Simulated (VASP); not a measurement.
# NbB2 (P6/mmm) in VASP: a series of runs

Runs on NbB2. Level: r2SCAN. Tasks: single point.

All numbers are computed with VASP 6.6.1; they aren't measurements. Logs are shortened: lines on timing, memory, paths and dates and some standing lists are left out, and cuts for length are marked.

## Step 1: The cell of the first run

It takes space group P6/mmm (No. 191, hexagonal). Conventional cell: a = 3.155 Å, b = 3.155 Å, c = 3.405 Å, α = 90.00°, β = 90.00°, γ = 120.00°. Nb (site symmetry 6/mmm) has 12 B at 2.49 Å and 8 Nb at 3.16 to 3.40 Å within 3.5 Å. B (site symmetry -6m2) has 3 B at 1.82 Å and 6 Nb at 2.49 Å within 2.5 Å.

## Step 2: Single point, r2SCAN (9.79 Å³/atom)

POSCAR reads:

```
NbB2
1.0
    3.1554146937      0.0000000000      0.0000000000
   -1.5777073469      2.7326692842      0.0000000000
    0.0000000000      0.0000000000      3.4049042128
Nb B
1 2
Direct
    0.0000000000      0.0000000000      0.0000000000
    0.3333333333      0.6666666667      0.5000000000
    0.6666666667      0.3333333333      0.5000000000
```

INCAR.step1 reads:

```
PREC     = Accurate       # precision mode
ENCUT    = 520            # plane-wave cutoff, eV
ISMEAR   = 0              # smearing method
SIGMA    = 0.1            # smearing width, eV
LREAL    = False          # projectors in reciprocal space
LASPH    = True           # aspherical terms in the spheres
NELM     = 80             # most SCF steps
NBANDS   = 16             # bands
GGA      = PE             # functional
ALGO     = Normal         # electronic algorithm
EDIFF    = 1E-4           # SCF threshold, eV
LWAVE    = True           # write WAVECAR
LCHARG   = False          # write CHGCAR
```

INCAR.step2 reads:

```
PREC     = Accurate       # precision mode
ENCUT    = 520            # plane-wave cutoff, eV
EDIFF    = 1E-6           # SCF threshold, eV
ISMEAR   = 0              # smearing method
SIGMA    = 0.1            # smearing width, eV
LREAL    = False          # projectors in reciprocal space
LASPH    = True           # aspherical terms in the spheres
NELM     = 80             # most SCF steps
ALGO     = Normal         # electronic algorithm
ISIF     = 2              # what is computed and relaxed
LWAVE    = False          # write WAVECAR
LCHARG   = False          # write CHGCAR
METAGGA  = R2SCAN         # meta-GGA
LMIXTAU  = True         
NBANDS   = 16             # bands
ISTART   = 1
```

KPOINTS reads:

```
Automatic mesh
0
Gamma
  18 18 14
```

Potentials or basis: VASP PAW PBE potentials, release 64 (Nb_sv, B).

Launch:

```bash
cat potpaw_PBE.64/Nb_sv/POTCAR potpaw_PBE.64/B/POTCAR > POTCAR
cp INCAR.step1 INCAR
mpirun -np 1 vasp_std > vasp.out
cp INCAR.step2 INCAR
mpirun -np 1 vasp_std > vasp.out
```

OUTCAR:

```text
PREC = Accurate
   ENCUT = 520
   EDIFF = 1E-6
   ISMEAR = 0
   LREAL = False
   LASPH = True
   NELM = 80
   ISIF = 2
   METAGGA = R2SCAN
   ISTART = 1

 ion  position               nearest neighbor table
   1  0.000  0.000  0.000-   2 2.49   3 2.49   2 2.49   3 2.49   3 2.49   3 2.49   2 2.49   2 2.49
                             3 2.49   3 2.49   2 2.49   2 2.49
   2  0.333  0.667  0.500-   3 1.82   3 1.82   3 1.82   1 2.49   1 2.49   1 2.49   1 2.49   1 2.49
                             1 2.49
   3  0.667  0.333  0.500-   2 1.82   2 1.82   2 1.82   1 2.49   1 2.49   1 2.49   1 2.49   1 2.49
                             1 2.49

  LATTYP: Found a hexagonal cell.
 ALAT       =     3.1554146937
 C/A-ratio  =     1.0790671095

  Lattice vectors:

 A1 = (   3.1554146937,   0.0000000000,   0.0000000000)
 A2 = (  -1.5777073469,   2.7326692842,   0.0000000000)
 A3 = (   0.0000000000,   0.0000000000,   3.4049042128)

Analysis of symmetry for initial positions (statically):
=====================================================================
 Subroutine PRICEL returns:
 Original cell was already a primitive cell.

 Routine SETGRP: Setting up the symmetry group for a
 hexagonal supercell.

 Subroutine GETGRP returns: Found 24 space group operations
 (whereof 24 operations were pure point group operations)
 out of a pool of 24 trial point group operations.

The static configuration has the point symmetry D_6h.

Analysis of symmetry for dynamics (positions and initial velocities):
=====================================================================
 Subroutine PRICEL returns:
 Original cell was already a primitive cell.

 Routine SETGRP: Setting up the symmetry group for a
 hexagonal supercell.

 Subroutine GETGRP returns: Found 24 space group operations
 (whereof 24 operations were pure point group operations)
 out of a pool of 24 trial point group operations.

The dynamic configuration has the point symmetry D_6h.

 Subroutine INISYM returns: Found 24 space group operations
 (whereof 24 operations are pure point group operations),
 and found     1 'primitive' translations

----------------------------------------------------------------------------------------

                                     Primitive cell

  volume of cell :      29.3595

  direct lattice vectors                    reciprocal lattice vectors
     3.155414694  0.000000000  0.000000000     0.316915555  0.182971281  0.000000000
    -1.577707347  2.732669284  0.000000000     0.000000000  0.365942562  0.000000000
     0.000000000  0.000000000  3.404904213     0.000000000  0.000000000  0.293694018

  length of vectors
     3.155414694  3.155414694  3.404904213     0.365942562  0.365942562  0.293694018

  position of ions in fractional coordinates (direct lattice)
     0.000000000  0.000000000  0.000000000
     0.333333333  0.666666667  0.500000000
     0.666666667  0.333333333  0.500000000

  ion indices of the primitive-cell ions
   primitive index   ion index
                 1           1
                 2           2
                 3           3

----------------------------------------------------------------------------------------

 KPOINTS: Automatic mesh

Automatic generation of k-mesh.
 Grid dimensions read from file:
 generate k-points for:   18   18   14

 Generating k-lattice:

  Cartesian coordinates                     Fractional coordinates (reciprocal lattice)
     0.017606420  0.010165071  0.000000000     0.055555556  0.000000000  0.000000000
     0.000000000  0.020330142  0.000000000     0.000000000  0.055555556  0.000000000
     0.000000000  0.000000000  0.020978144     0.000000000  0.000000000  0.071428571

  Length of vectors
     0.020330142  0.020330142  0.020978144

  Shift w.r.t. Gamma in fractional coordinates (k-lattice)
     0.000000000  0.000000000  0.000000000

 Subroutine IBZKPT returns following result:
 ===========================================

 Found    296 irreducible k-points:

 Following reciprocal coordinates:
            Coordinates               Weight
  0.000000  0.000000  0.000000      1.000000
  0.055556  0.000000  0.000000      6.000000
  0.111111  0.000000  0.000000      6.000000
  0.166667 -0.000000  0.000000      6.000000
  0.222222 -0.000000  0.000000      6.000000
  0.277778 -0.000000  0.000000      6.000000
[... 16 lines left out ...]
  0.333333  0.111111  0.000000     12.000000
  0.388889  0.111111  0.000000     12.000000
 [... further k-points ...]
   k-points           NKPTS =    296   k-points in BZ     NKDIM =    296   number of bands    NBANDS=     16
   number of dos      NEDOS =    301   number of ions     NIONS =      3
   total plane-waves  NPLWV =  16128
   dimension x,y,z NGX =    24 NGY =   24 NGZ =   28
   dimension x,y,z NGXF=    48 NGYF=   48 NGZF=   56
   ions per type =               1   2
   NGX,Y,Z   is equivalent  to a cutoff of  12.64, 12.64, 13.67 a.u.
   NGXF,Y,Z  is equivalent  to a cutoff of  25.29, 25.29, 27.34 a.u.
 SYSTEM =  unknown system
   PREC   = accura    normal or accurate (medium, high low for compatibility)
   ISTART =      1    job   : 0-new  1-cont  2-samecut
   ICHARG =      0    charge: 1-file 2-atom 10-const
   ISPIN  =      1    spin polarized calculation?
   LNONCOLLINEAR =      F non collinear calculations
   LSORBIT =      F    spin-orbit coupling
   LASPH  =      T    aspherical Exc in radial PAW
   ENCUT  =  520.0 eV  38.22 Ry    6.18 a.u.   5.87  5.87  6.33*2*pi/ulx,y,z
   NELM   =     80;   NELMIN=  2; NELMDL=  0     # of ELM steps
   EDIFF  = 0.1E-05   stopping-criterion for ELM
   LREAL  =      F    real-space projection
   EDIFFG = 0.1E-04   stopping-criterion for IOM
   NSW    =      0    number of steps for IOM
   IBRION =     -1    ionic relax: 0-MD 1-quasi-New 2-CG
   NFREE  =      0    steps in history (QN), initial steepest desc. (CG)
   ISIF   =      2    stress and relaxation
   ISYM   =      2    0-nonsym 1-usesym 2-fastsym
   POTIM  = 0.5000    time-step for ionic-motion
   TEBEG  =    0.0;   TEEND  =   0.0 temperature during run
   PSTRESS=    0.0 pullay stress
   NELECT =      19.0000    total number of electrons
   NUPDOWN=      -1.0000    fix difference up-down
   EMIN   =  10.00;   EMAX   =-10.00  energy-range for DOS
   EFERMI =   0.00;   METHOD = LEGACY
   ISMEAR =     0;   SIGMA  =   0.10  broadening in eV -4-tet -1-fermi 0-gaus
   EFERMI_NEDOS =   21; number of points for ismear=-14 and -15
   IALGO  =     38    algorithm
   IMIX   =      4    mixing-type and parameters
     AMIX     =   0.40;   BMIX     =  1.00
     AMIX_MAG =   1.60;   BMIX_MAG =  1.00
  volume/ion in A,a.u.               =       9.79        66.04
  Fermi-wavevector in a.u.,A,eV,Ry     =   1.416043  2.675934 27.282115  2.005179
  Thomas-Fermi vector in A             =   2.537419
   LORBIT       =      0    0 simple, 1 ext, 2 COOP (PROOUT), +10 PAW based schemes
   METAGGA = R2SCAN    functional components
   LHFCALC =     F    Hartree Fock is set to
   AEXX    =    0.0000 exact exchange contribution
   IVDW    =     0    specifies the selected vdW correction
   LEPSILON=     F    determine dielectric tensor
   LRPA    =     F    only Hartree local field effects (RPA)
 non-spin polarized calculation
 Gauss-broadening in eV      SIGMA  =   0.10
  energy-cutoff  :      520.00
  volume of cell :       29.36
 maximum number of plane-waves:       804
 NGX is ok and might be reduce to    24
   NGX = 11   NGY = 11   NGZ = 13

 number of electron      18.9999998 magnetization

 Free energy of the ion-electron system (eV)
  ---------------------------------------------------
  ext. energy  EPLUGINS =         0.00000000
  ---------------------------------------------------
  free energy    TOTEN  =       -41.71209375 eV

  energy without entropy =      -41.70564677  energy(sigma->0) =      -41.70887026

 E-fermi :  11.8577     XC(G=0): -13.8359

 val. band max:       11.8568910574   @ k =   0.1111   0.0000   0.2143
 cond. band min:      11.8642761370   @ k =   0.3333   0.0556   0.0000
 fundamental gap:      0.0073850795
 Fermi energy:        11.8577407102

 k-point     1 :       0.0000    0.0000    0.0000
  band No.  band energies     occupation
      1     -45.9297      2.00000
      2     -21.3813      2.00000
      3     -20.9587      2.00000
      4     -20.9587      2.00000
      5      -3.0171      2.00000
      6       7.6213      2.00000
[... 8 lines left out ...]
     15      16.2046      0.00000
     16      16.2046      0.00000

 k-point     2 :       0.0556    0.0000    0.0000
  band No.  band energies     occupation
      1     -45.9274      2.00000
      2     -21.3779      2.00000
      3     -20.9795      2.00000
      4     -20.9634      2.00000
      5      -2.9531      2.00000
      6       7.4360      2.00000
[... 8 lines left out ...]
     15      16.5522      0.00000
     16      16.7067      0.00000

 k-point     3 :       0.1111    0.0000    0.0000
  band No.  band energies     occupation
      1     -45.9208      2.00000
      2     -21.3681      2.00000
      3     -21.0388      2.00000
      4     -20.9767      2.00000
      5      -2.7637      2.00000
      6       6.9379      2.00000
[... 8 lines left out ...]
     15      17.1881      0.00000
     16      17.6901      0.00000

 k-point     4 :       0.1667   -0.0000    0.0000
  band No.  band energies     occupation
      1     -45.9107      2.00000
      2     -21.3531      2.00000
      3     -21.1286      2.00000
      4     -20.9970      2.00000
      5      -2.4560      2.00000
      6       6.2436      2.00000
[... 8 lines left out ...]
     15      18.1801      0.00000
     16      18.3621      0.00000

 k-point     5 :       0.2222   -0.0000    0.0000
  band No.  band energies     occupation
      1     -45.8982      2.00000
      2     -21.3347      2.00000
      3     -21.2370      2.00000
      4     -21.0218      2.00000
      5      -2.0406      2.00000
      6       5.4479      2.00000
[... 8 lines left out ...]
     15      18.0656      0.00000
     16      19.4139      0.00000

 k-point     6 :       0.2778   -0.0000    0.0000
  band No.  band energies     occupation
      1     -45.8849      2.00000
      2     -21.3506      2.00000
      3     -21.3150      2.00000
      4     -21.0480      2.00000
      5      -1.5297      2.00000
      6       4.6073      2.00000
[... 8 lines left out ...]
     15      18.2557      0.00000
     16      20.7362      0.00000
[... 267 lines left out ...]
 k-point    21 :       0.2222    0.1111    0.0000
  band No.  band energies     occupation
      1     -45.8808      2.00000
      2     -21.3620      2.00000
      3     -21.3089      2.00000
      4     -21.0803      2.00000
      5      -1.3592      2.00000
      6       4.5888      2.00000
[... 8 lines left out ...]
     15      18.1366      0.00000
     16      20.1268      0.00000

 k-point    22 :       0.2778    0.1111    0.0000
  band No.  band energies     occupation
      1     -45.8690      2.00000
      2     -21.4524      2.00000
      3     -21.2915      2.00000
      4     -21.1119      2.00000
      5      -0.7695      2.00000
      6       3.8074      2.00000
[... 8 lines left out ...]
     15      18.5070      0.00000
     16      20.7546      0.00000

 k-point    23 :       0.3333    0.1111    0.0000
  band No.  band energies     occupation
      1     -45.8594      2.00000
      2     -21.5251      2.00000
      3     -21.2772      2.00000
      4     -21.1375      2.00000
      5      -0.1087      2.00000
      6       3.0005      2.00000
[... 8 lines left out ...]
     15      19.2775      0.00000
     16      20.3643      0.00000

 k-point    24 :       0.3889    0.1111    0.0000
  band No.  band energies     occupation
      1     -45.8531      2.00000
      2     -21.5722      2.00000
      3     -21.2678      2.00000
      4     -21.1542      2.00000
      5       0.6086      2.00000
      6       2.1916      2.00000
[... 8 lines left out ...]
     15      19.7821      0.00000
     16      19.9292      0.00000

 [... further k-points ...]

------------------------ aborting loop because EDIFF is reached ----------------------------------------

  FORCE on cell =-STRESS in cart. coord.  units (eV):
  Direction    XX          YY          ZZ          XY          YZ          ZX
  --------------------------------------------------------------------------------------
  -------------------------------------------------------------------------------------
  Total       -2.8161335     -2.8161335     -2.8317882      0.0000000      0.0000000      0.0000000
  in kB     -153.6793111   -153.6793111   -154.5336060      0.0000000      0.0000000      0.0000000
  external PRESSURE =    -153.9640761 kB  Pullay stress =       0.0000000 kB

 VOLUME and BASIS-vectors are now :
 -----------------------------------------------------------------------------
  energy-cutoff  :      520.00
  volume of cell :       29.36
      direct lattice vectors                 reciprocal lattice vectors
     3.155414694  0.000000000  0.000000000     0.316915555  0.182971281  0.000000000
    -1.577707347  2.732669284  0.000000000     0.000000000  0.365942562  0.000000000
     0.000000000  0.000000000  3.404904213     0.000000000  0.000000000  0.293694018

 POSITION                                       TOTAL-FORCE (eV/Angst)
 -----------------------------------------------------------------------------------
      0.00000      0.00000      0.00000        -0.000000      0.000000      0.000000
     -0.00000      1.82178      1.70245        -0.000000      0.000000     -0.000000
      1.57771      0.91089      1.70245         0.000000     -0.000000      0.000000
 -----------------------------------------------------------------------------------
    total drift:                               -0.000000      0.000000     -0.000000

  FREE ENERGIE OF THE ION-ELECTRON SYSTEM (eV)
  ---------------------------------------------------
  free  energy   TOTEN  =       -41.7120937497 eV

  energy  without entropy=      -41.7056467686  energy(sigma->0) =      -41.70887026
```

Run time: 10 min. Hardware: 1 thread of Intel Xeon 8259CL, shared host; peak memory 0.26 GiB.

Results:

- Free energy: -41.7121 eV
- Pressure: -15.4 GPa
- Band gap on the k mesh: zero (an odd number of electrons rules out a gap without spin polarisation)

Stress tensor (GPa, compression positive):
```
-15.37   0.00   0.00
  0.00 -15.37   0.00
  0.00   0.00 -15.45
```

Levels at points of the mesh, in eV from the Fermi level:
```
           k point  band 6  band 7  band 8  band 9  band 10  band 11  band 12  band 13
(0.00, 0.00, 0.00)   -4.24   -4.24   -4.18   -3.44     1.17     1.17     3.01     3.01
(0.50, 0.00, 0.00)  -10.45   -5.26   -4.34   -4.34     0.26     1.71     2.48     3.05
(0.00, 0.00, 0.50)   -8.81   -1.94   -1.94   -1.67    -1.67    -1.13    -1.13     0.50
(0.50, 0.00, 0.50)   -8.63   -6.23   -5.79   -3.72     1.96     2.81     3.42     4.64
```

Caveat: the cell stands under tension; the PAW data sets were made with another functional, which shifts forces and pressure a little.

(Continued in part 2 of 2.)
